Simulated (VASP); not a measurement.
# CdO (Monteponite) (Fm-3m) in VASP: notebook

One crystal, CdO (Monteponite), is run at these levels: LDA; tasks: single point.

Everything below comes from runs of VASP 6.6.1. Logs are shortened: lines on timing, memory, paths and dates and some standing lists are left out, and cuts for length are marked.

**1. The crystal as given**

It takes space group Fm-3m (No. 225, cubic). The conventional cell has a = 4.699 Å, b = 4.699 Å, c = 4.699 Å, α = 90.00°, β = 90.00°, γ = 90.00°. Around Cd (site symmetry m-3m) lie 6 O at 2.35 Å. O (site symmetry m-3m) is surrounded by 6 Cd at 2.35 Å.

**2. Single point, LDA, spin-orbit coupling, no magnetisation**

Contents of INCAR:

```
ALGO = Normal
EDIFF = 1E-7
ENCUT = 460
GGA_COMPAT = F
ISIF = 2
ISMEAR = 0
LASPH = T
LCHARG = F
LNONCOLLINEAR = T
LORBIT = 11
LREAL = F
LSORBIT = T
LWAVE = F
MAGMOM = 0 0 0 0 0 0
NBANDS = 34
NELM = 100
PREC = Accurate
SIGMA = 0.02
```

Contents of KPOINTS:

```
k-points
0
Gamma
  5 5 5
```

Contents of POSCAR:

```
CdO
1.0
    0.0000000000      2.3495000000      2.3495000000
    2.3495000000      0.0000000000      2.3495000000
    2.3495000000      2.3495000000      0.0000000000
Cd O
1 1
Direct
    0.0000000000      0.0000000000      0.0000000000
    0.5000000000      0.5000000000      0.5000000000
```

Potentials or basis: VASP PAW LDA potentials, release 64 (Cd, O).

Launch:

```bash
cat potpaw_LDA.64/Cd/POTCAR potpaw_LDA.64/O/POTCAR > POTCAR
mpirun -np 1 vasp_ncl > vasp.out
```

OUTCAR:

```text
EDIFF = 1E-7
   ENCUT = 460
   ISIF = 2
   ISMEAR = 0
   LASPH = T
   LNONCOLLINEAR = T
   LORBIT = 11
   LREAL = F
   LSORBIT = T
   NELM = 100
   PREC = Accurate

 Found     10 irreducible k-points:

 Following reciprocal coordinates:
            Coordinates               Weight
  0.000000  0.000000  0.000000      1.000000
  0.200000  0.000000  0.000000      8.000000
  0.400000  0.000000  0.000000      8.000000
  0.200000  0.200000  0.000000      6.000000
  0.400000  0.200000  0.000000     24.000000
 -0.400000  0.200000  0.000000     24.000000
   k-points           NKPTS =     10   k-points in BZ     NKDIM =     10   number of bands    NBANDS=     34
   number of dos      NEDOS =    301   number of ions     NIONS =      2
   total plane-waves  NPLWV =  13824
   dimension x,y,z NGX =    24 NGY =   24 NGZ =   24
   dimension x,y,z NGXF=    48 NGYF=   48 NGZF=   48
   ions per type =               1   1
   NGX,Y,Z   is equivalent  to a cutoff of  12.01, 12.01, 12.01 a.u.
   NGXF,Y,Z  is equivalent  to a cutoff of  24.02, 24.02, 24.02 a.u.
 SYSTEM =  unknown system
   PREC   = accura    normal or accurate (medium, high low for compatibility)
   ISTART =      0    job   : 0-new  1-cont  2-samecut
   ICHARG =      2    charge: 1-file 2-atom 10-const
   ISPIN  =      1    spin polarized calculation?
   LNONCOLLINEAR =      T non collinear calculations
   LSORBIT =      T    spin-orbit coupling
   LASPH  =      T    aspherical Exc in radial PAW
   ENCUT  =  460.0 eV  33.81 Ry    5.81 a.u.   5.81  5.81  5.81*2*pi/ulx,y,z
   NELM   =    100;   NELMIN=  2; NELMDL= -5     # of ELM steps
   EDIFF  = 0.1E-06   stopping-criterion for ELM
   LREAL  =      F    real-space projection
   EDIFFG = 0.1E-05   stopping-criterion for IOM
   NSW    =      0    number of steps for IOM
   IBRION =     -1    ionic relax: 0-MD 1-quasi-New 2-CG
   NFREE  =      0    steps in history (QN), initial steepest desc. (CG)
   ISIF   =      2    stress and relaxation
   ISYM   =      2    0-nonsym 1-usesym 2-fastsym
   POTIM  = 0.5000    time-step for ionic-motion
   TEBEG  =    0.0;   TEEND  =   0.0 temperature during run
   PSTRESS=    0.0 pullay stress
   NELECT =      18.0000    total number of electrons
   NUPDOWN=      -1.0000    fix difference up-down
   EMIN   =  10.00;   EMAX   =-10.00  energy-range for DOS
   EFERMI =   0.00;   METHOD = LEGACY
   ISMEAR =     0;   SIGMA  =   0.02  broadening in eV -4-tet -1-fermi 0-gaus
   EFERMI_NEDOS =   21; number of points for ismear=-14 and -15
   IALGO  =     38    algorithm
   IMIX   =      4    mixing-type and parameters
     AMIX     =   0.40;   BMIX     =  1.00
[... 247 lines left out ...]
  external PRESSURE =     -50.3080288 kB  Pullay stress =       0.0000000 kB

 VOLUME and BASIS-vectors are now :
 -----------------------------------------------------------------------------
  energy-cutoff  :      460.00
  volume of cell :       25.94
      direct lattice vectors                 reciprocal lattice vectors
     0.000000000  2.349500000  2.349500000    -0.212811236  0.212811236  0.212811236
     2.349500000  0.000000000  2.349500000     0.212811236 -0.212811236  0.212811236
     2.349500000  2.349500000  0.000000000     0.212811236  0.212811236 -0.212811236

 POSITION                                       TOTAL-FORCE (eV/Angst)
 -----------------------------------------------------------------------------------
      0.00000      0.00000      0.00000         0.000000      0.000000     -0.000000
      2.34950      2.34950      2.34950         0.000000     -0.000000      0.000000
 -----------------------------------------------------------------------------------
    total drift:                               -0.000000     -0.000000     -0.000000

  FREE ENERGIE OF THE ION-ELECTRON SYSTEM (eV)
  ---------------------------------------------------
  free  energy   TOTEN  =        -9.3546114780 eV

  energy  without entropy=       -9.3542140254  energy(sigma->0) =       -9.35441275

 Spin-Orbit-Coupling matrix elements

 Ion:    1  E_soc:     -0.0530549
 l=   1
     0.0000000    -0.0018035    -0.0018035
    -0.0018035     0.0000000    -0.0018035
    -0.0018035    -0.0018035     0.0000000
 l=   2
     0.0000000    -0.0014343     0.0000000    -0.0014343    -0.0056047
    -0.0014343     0.0000000    -0.0042035    -0.0014343    -0.0014012
     0.0000000    -0.0042035     0.0000000    -0.0042035     0.0000000
    -0.0014343    -0.0014343    -0.0042035     0.0000000    -0.0014012
    -0.0056047    -0.0014012     0.0000000    -0.0014012     0.0000000
 l=   3
     0.0000000     0.0000000     0.0000000     0.0000000     0.0000000     0.0000000     0.0000000
     0.0000000     0.0000000     0.0000000     0.0000000     0.0000000     0.0000000     0.0000000
     0.0000000     0.0000000     0.0000000     0.0000000     0.0000000     0.0000000     0.0000000
     0.0000000     0.0000000     0.0000000     0.0000000     0.0000000     0.0000000     0.0000000
     0.0000000     0.0000000     0.0000000     0.0000000     0.0000000     0.0000000     0.0000000
     0.0000000     0.0000000     0.0000000     0.0000000     0.0000000     0.0000000     0.0000000
     0.0000000     0.0000000     0.0000000     0.0000000     0.0000000     0.0000000     0.0000000

 Ion:    2  E_soc:     -0.0002478
 l=   1
     0.0000000    -0.0000413    -0.0000413
    -0.0000413     0.0000000    -0.0000413
    -0.0000413    -0.0000413     0.0000000
 l=   2
     0.0000000     0.0000000     0.0000000     0.0000000     0.0000000
     0.0000000     0.0000000     0.0000000     0.0000000     0.0000000
     0.0000000     0.0000000     0.0000000     0.0000000     0.0000000
     0.0000000     0.0000000     0.0000000     0.0000000     0.0000000
     0.0000000     0.0000000     0.0000000     0.0000000     0.0000000
 l=   3
     0.0000000     0.0000000     0.0000000     0.0000000     0.0000000     0.0000000     0.0000000
     0.0000000     0.0000000     0.0000000     0.0000000     0.0000000     0.0000000     0.0000000
     0.0000000     0.0000000     0.0000000     0.0000000     0.0000000     0.0000000     0.0000000
     0.0000000     0.0000000     0.0000000     0.0000000     0.0000000     0.0000000     0.0000000
     0.0000000     0.0000000     0.0000000     0.0000000     0.0000000     0.0000000     0.0000000
     0.0000000     0.0000000     0.0000000     0.0000000     0.0000000     0.0000000     0.0000000
     0.0000000     0.0000000     0.0000000     0.0000000     0.0000000     0.0000000     0.0000000

 total charge

# of ion       s       p       d       tot
------------------------------------------
    1        0.349   0.263   9.639  10.252
    2        1.571   3.333   0.000   4.904
--------------------------------------------------
tot          1.920   3.597   9.639  15.156

 magnetization (x)

# of ion       s       p       d       tot
------------------------------------------
    1        0.000   0.000   0.000   0.000
    2        0.000   0.000   0.000   0.000
--------------------------------------------------
tot          0.000   0.000   0.000   0.000

 magnetization (y)

# of ion       s       p       d       tot
------------------------------------------
    1        0.000   0.000  -0.000  -0.000
    2        0.000   0.000   0.000   0.000
--------------------------------------------------
tot          0.000   0.000  -0.000   0.000

 magnetization (z)

# of ion       s       p       d       tot
------------------------------------------
    1       -0.000   0.000   0.000   0.000
    2        0.000   0.000   0.000   0.000
--------------------------------------------------
tot          0.000   0.000   0.000   0.000
```

OSZICAR:

```text
N       E                     dE             d eps       ncg     rms          rms(c)
DAV:   1     0.140041833065E+03    0.14004E+03   -0.89472E+03   712   0.999E+02
DAV:   2    -0.459770636578E+01   -0.14464E+03   -0.13311E+03   742   0.296E+02
DAV:   3    -0.110127396337E+02   -0.64150E+01   -0.63699E+01   792   0.700E+01
DAV:   4    -0.110406066592E+02   -0.27867E-01   -0.27863E-01   794   0.486E+00
DAV:   5    -0.110406826858E+02   -0.76027E-04   -0.76026E-04   762   0.220E-01    0.105E+01
DAV:   6    -0.941792079391E+01    0.16228E+01   -0.32118E+00   916   0.356E+01    0.930E+00
DAV:   7    -0.939037520990E+01    0.27546E-01   -0.79262E-01   758   0.831E+00    0.478E+00
DAV:   8    -0.936163074838E+01    0.28744E-01   -0.13782E-01   720   0.285E+00    0.980E-01
DAV:   9    -0.935467041715E+01    0.69603E-02   -0.77203E-03   858   0.113E+00    0.189E-01
DAV:  10    -0.935464769719E+01    0.22720E-04   -0.17870E-03   730   0.390E-01    0.968E-02
DAV:  11    -0.935461313266E+01    0.34565E-04   -0.58667E-05   806   0.614E-02    0.491E-02
DAV:  12    -0.935461160012E+01    0.15325E-05   -0.20853E-05   736   0.440E-02    0.850E-03
DAV:  13    -0.935461145778E+01    0.14233E-06   -0.12432E-06   742   0.183E-02    0.234E-03
DAV:  14    -0.935461147800E+01   -0.20215E-07   -0.75580E-08   532   0.337E-03
   1 F= -.93546115E+01 E0= -.93544128E+01  d E =-.397453E-03  mag=     0.0000     0.0000     0.0000
```

stdout:

```text
POSCAR found type information on POSCAR CdO
 POSCAR found :  2 types and       2 ions
 scaLAPACK will be used
 LDA part: xc-table for (Slater(with rela. corr.)+CA(PZ))
 , standard interpolation
 POSCAR, INCAR and KPOINTS ok, starting setup
 FFT: planning ... GRIDC
 FFT: planning ... GRID_SOFT
 FFT: planning ... GRID
 WAVECAR not read
 entering main loop
```

It took 8.3 s on 1 thread of Intel Xeon Platinum 8488C (Sapphire Rapids), shared host; peak memory 0.17 GiB.

The run converged, but some of its settings lie outside the range that counts as converged, so its numbers aren't taken as properties of the crystal.

Results:

```
Free energy                                           : -9.3546 eV
Pressure                                              : -5.0 GPa
Valence electrons inside the program's atomic spheres : Cd 10.25; O 4.90
```

Caveat: the k mesh is coarse (spacing up to 0.46 Å⁻¹), so the values aren't converged; the cutoff is under 1.25 times the usual one of these potentials, so pressure, stress and relaxed cells hold a basis-set (Pulay) error.

**3. Single point, LDA, spin-orbit coupling, no magnetisation**

Changes to INCAR since step 2:

```diff
@@ -2,3 +2,3 @@
 EDIFF = 1E-7
-ENCUT = 460
+ENCUT = 520
 GGA_COMPAT = F
```

KPOINTS is that of step 2.

POSCAR is that of step 2.

Potentials or basis: VASP PAW LDA potentials, release 64 (Cd, O).

Launch:

```bash
cat potpaw_LDA.64/Cd/POTCAR potpaw_LDA.64/O/POTCAR > POTCAR
mpirun -np 1 vasp_ncl > vasp.out
```

OUTCAR:

```text
EDIFF = 1E-7
   ENCUT = 520
   ISIF = 2
   ISMEAR = 0
   LASPH = T
   LNONCOLLINEAR = T
   LORBIT = 11
   LREAL = F
   LSORBIT = T
   NELM = 100
   PREC = Accurate

 Found     10 irreducible k-points:

 Following reciprocal coordinates:
            Coordinates               Weight
  0.000000  0.000000  0.000000      1.000000
  0.200000  0.000000  0.000000      8.000000
  0.400000  0.000000  0.000000      8.000000
  0.200000  0.200000  0.000000      6.000000
  0.400000  0.200000  0.000000     24.000000
 -0.400000  0.200000  0.000000     24.000000
   k-points           NKPTS =     10   k-points in BZ     NKDIM =     10   number of bands    NBANDS=     34
   number of dos      NEDOS =    301   number of ions     NIONS =      2
   total plane-waves  NPLWV =  21952
   dimension x,y,z NGX =    28 NGY =   28 NGZ =   28
   dimension x,y,z NGXF=    56 NGYF=   56 NGZF=   56
   ions per type =               1   1
   NGX,Y,Z   is equivalent  to a cutoff of  14.01, 14.01, 14.01 a.u.
   NGXF,Y,Z  is equivalent  to a cutoff of  28.02, 28.02, 28.02 a.u.
 SYSTEM =  unknown system
   PREC   = accura    normal or accurate (medium, high low for compatibility)
   ISTART =      0    job   : 0-new  1-cont  2-samecut
   ICHARG =      2    charge: 1-file 2-atom 10-const
   ISPIN  =      1    spin polarized calculation?
   LNONCOLLINEAR =      T non collinear calculations
   LSORBIT =      T    spin-orbit coupling
   LASPH  =      T    aspherical Exc in radial PAW
   ENCUT  =  520.0 eV  38.22 Ry    6.18 a.u.   6.18  6.18  6.18*2*pi/ulx,y,z
   NELM   =    100;   NELMIN=  2; NELMDL= -5     # of ELM steps
   EDIFF  = 0.1E-06   stopping-criterion for ELM
   LREAL  =      F    real-space projection
   EDIFFG = 0.1E-05   stopping-criterion for IOM
   NSW    =      0    number of steps for IOM
   IBRION =     -1    ionic relax: 0-MD 1-quasi-New 2-CG
   NFREE  =      0    steps in history (QN), initial steepest desc. (CG)
   ISIF   =      2    stress and relaxation
   ISYM   =      2    0-nonsym 1-usesym 2-fastsym
   POTIM  = 0.5000    time-step for ionic-motion
   TEBEG  =    0.0;   TEEND  =   0.0 temperature during run
   PSTRESS=    0.0 pullay stress
   NELECT =      18.0000    total number of electrons
   NUPDOWN=      -1.0000    fix difference up-down
[... 272 lines left out ...]
 -----------------------------------------------------------------------------------
    total drift:                                0.000000      0.000000      0.000000

  FREE ENERGIE OF THE ION-ELECTRON SYSTEM (eV)
  ---------------------------------------------------
  free  energy   TOTEN  =        -9.3524485367 eV

  energy  without entropy=       -9.3520502480  energy(sigma->0) =       -9.35224939

 Spin-Orbit-Coupling matrix elements

 Ion:    1  E_soc:     -0.0530734
 l=   1
     0.0000000    -0.0018038    -0.0018038
    -0.0018038     0.0000000    -0.0018038
    -0.0018038    -0.0018038     0.0000000
 l=   2
     0.0000000    -0.0014348     0.0000000    -0.0014348    -0.0056069
    -0.0014348     0.0000000    -0.0042052    -0.0014348    -0.0014017
     0.0000000    -0.0042052     0.0000000    -0.0042052     0.0000000
    -0.0014348    -0.0014348    -0.0042052     0.0000000    -0.0014017
    -0.0056069    -0.0014017     0.0000000    -0.0014017     0.0000000
 l=   3
     0.0000000     0.0000000     0.0000000     0.0000000     0.0000000     0.0000000     0.0000000
     0.0000000     0.0000000     0.0000000     0.0000000     0.0000000     0.0000000     0.0000000
     0.0000000     0.0000000     0.0000000     0.0000000     0.0000000     0.0000000     0.0000000
     0.0000000     0.0000000     0.0000000     0.0000000     0.0000000     0.0000000     0.0000000
     0.0000000     0.0000000     0.0000000     0.0000000     0.0000000     0.0000000     0.0000000
     0.0000000     0.0000000     0.0000000     0.0000000     0.0000000     0.0000000     0.0000000
     0.0000000     0.0000000     0.0000000     0.0000000     0.0000000     0.0000000     0.0000000

 Ion:    2  E_soc:     -0.0002511
 l=   1
     0.0000000    -0.0000418    -0.0000418
    -0.0000418     0.0000000    -0.0000418
    -0.0000418    -0.0000418     0.0000000
 l=   2
     0.0000000     0.0000000     0.0000000     0.0000000     0.0000000
     0.0000000     0.0000000     0.0000000     0.0000000     0.0000000
     0.0000000     0.0000000     0.0000000     0.0000000     0.0000000
     0.0000000     0.0000000     0.0000000     0.0000000     0.0000000
     0.0000000     0.0000000     0.0000000     0.0000000     0.0000000
 l=   3
     0.0000000     0.0000000     0.0000000     0.0000000     0.0000000     0.0000000     0.0000000
     0.0000000     0.0000000     0.0000000     0.0000000     0.0000000     0.0000000     0.0000000
     0.0000000     0.0000000     0.0000000     0.0000000     0.0000000     0.0000000     0.0000000
     0.0000000     0.0000000     0.0000000     0.0000000     0.0000000     0.0000000     0.0000000
     0.0000000     0.0000000     0.0000000     0.0000000     0.0000000     0.0000000     0.0000000
     0.0000000     0.0000000     0.0000000     0.0000000     0.0000000     0.0000000     0.0000000
     0.0000000     0.0000000     0.0000000     0.0000000     0.0000000     0.0000000     0.0000000

 total charge

# of ion       s       p       d       tot
------------------------------------------
    1        0.349   0.263   9.639  10.252
    2        1.564   3.331   0.000   4.895
--------------------------------------------------
tot          1.913   3.594   9.639  15.147

 magnetization (x)

# of ion       s       p       d       tot
------------------------------------------
    1       -0.000  -0.000   0.000  -0.000
    2        0.000   0.000   0.000   0.000
--------------------------------------------------
tot         -0.000  -0.000   0.000  -0.000

 magnetization (y)

# of ion       s       p       d       tot
------------------------------------------
    1        0.000  -0.000   0.000   0.000
    2        0.000   0.000   0.000   0.000
--------------------------------------------------
tot          0.000  -0.000   0.000   0.000

 magnetization (z)

# of ion       s       p       d       tot
------------------------------------------
    1       -0.000  -0.000  -0.000  -0.000
    2        0.000   0.000   0.000   0.000
--------------------------------------------------
tot         -0.000  -0.000  -0.000  -0.000
```

OSZICAR:

```text
N       E                     dE             d eps       ncg     rms          rms(c)
DAV:   1     0.153720364541E+03    0.15372E+03   -0.96048E+03   704   0.110E+03
DAV:   2    -0.351072607903E+01   -0.15723E+03   -0.14385E+03   710   0.317E+02
DAV:   3    -0.110063467877E+02   -0.74956E+01   -0.74451E+01   806   0.764E+01
DAV:   4    -0.110424147091E+02   -0.36068E-01   -0.36061E-01   782   0.549E+00
DAV:   5    -0.110425123430E+02   -0.97634E-04   -0.97632E-04   782   0.253E-01    0.105E+01
DAV:   6    -0.941560951779E+01    0.16269E+01   -0.32199E+00   914   0.358E+01    0.932E+00
DAV:   7    -0.938811238959E+01    0.27497E-01   -0.80370E-01   760   0.843E+00    0.479E+00
DAV:   8    -0.935966453591E+01    0.28448E-01   -0.14085E-01   736   0.290E+00    0.980E-01
DAV:   9    -0.935250992622E+01    0.71546E-02   -0.80219E-03   832   0.115E+00    0.191E-01
DAV:  10    -0.935248681964E+01    0.23107E-04   -0.18102E-03   732   0.392E-01    0.978E-02
DAV:  11    -0.935245070980E+01    0.36110E-04   -0.60370E-05   798   0.629E-02    0.489E-02
DAV:  12    -0.935244874712E+01    0.19627E-05   -0.21567E-05   742   0.460E-02    0.880E-03
DAV:  13    -0.935244852452E+01    0.22260E-06   -0.13627E-06   758   0.190E-02    0.232E-03
DAV:  14    -0.935244853672E+01   -0.12200E-07   -0.81436E-08   548   0.348E-03
   1 F= -.93524485E+01 E0= -.93522494E+01  d E =-.398289E-03  mag=     0.0000     0.0000     0.0000
```

stdout:

```text
POSCAR found type information on POSCAR CdO
 POSCAR found :  2 types and       2 ions
 scaLAPACK will be used
 LDA part: xc-table for (Slater(with rela. corr.)+CA(PZ))
 , standard interpolation
 POSCAR, INCAR and KPOINTS ok, starting setup
 FFT: planning ... GRIDC
 FFT: planning ... GRID_SOFT
 FFT: planning ... GRID
 WAVECAR not read
 entering main loop
```

Run time: 16 s. Hardware: 1 thread of Intel Xeon Platinum 8488C (Sapphire Rapids), shared host; peak memory 0.2 GiB.

These settings aren't checked as converged: the numbers below hold their error.

Results:

```yaml
Free_energy: -9.3524 eV
Pressure: -4.2 GPa
Valence_electrons_inside_the_program's_atomic_spheres: Cd 10.25; O 4.89
```

Caveat: the k mesh is coarse (spacing up to 0.46 Å⁻¹), so the values aren't converged.

(Continued in part 2 of 2.)
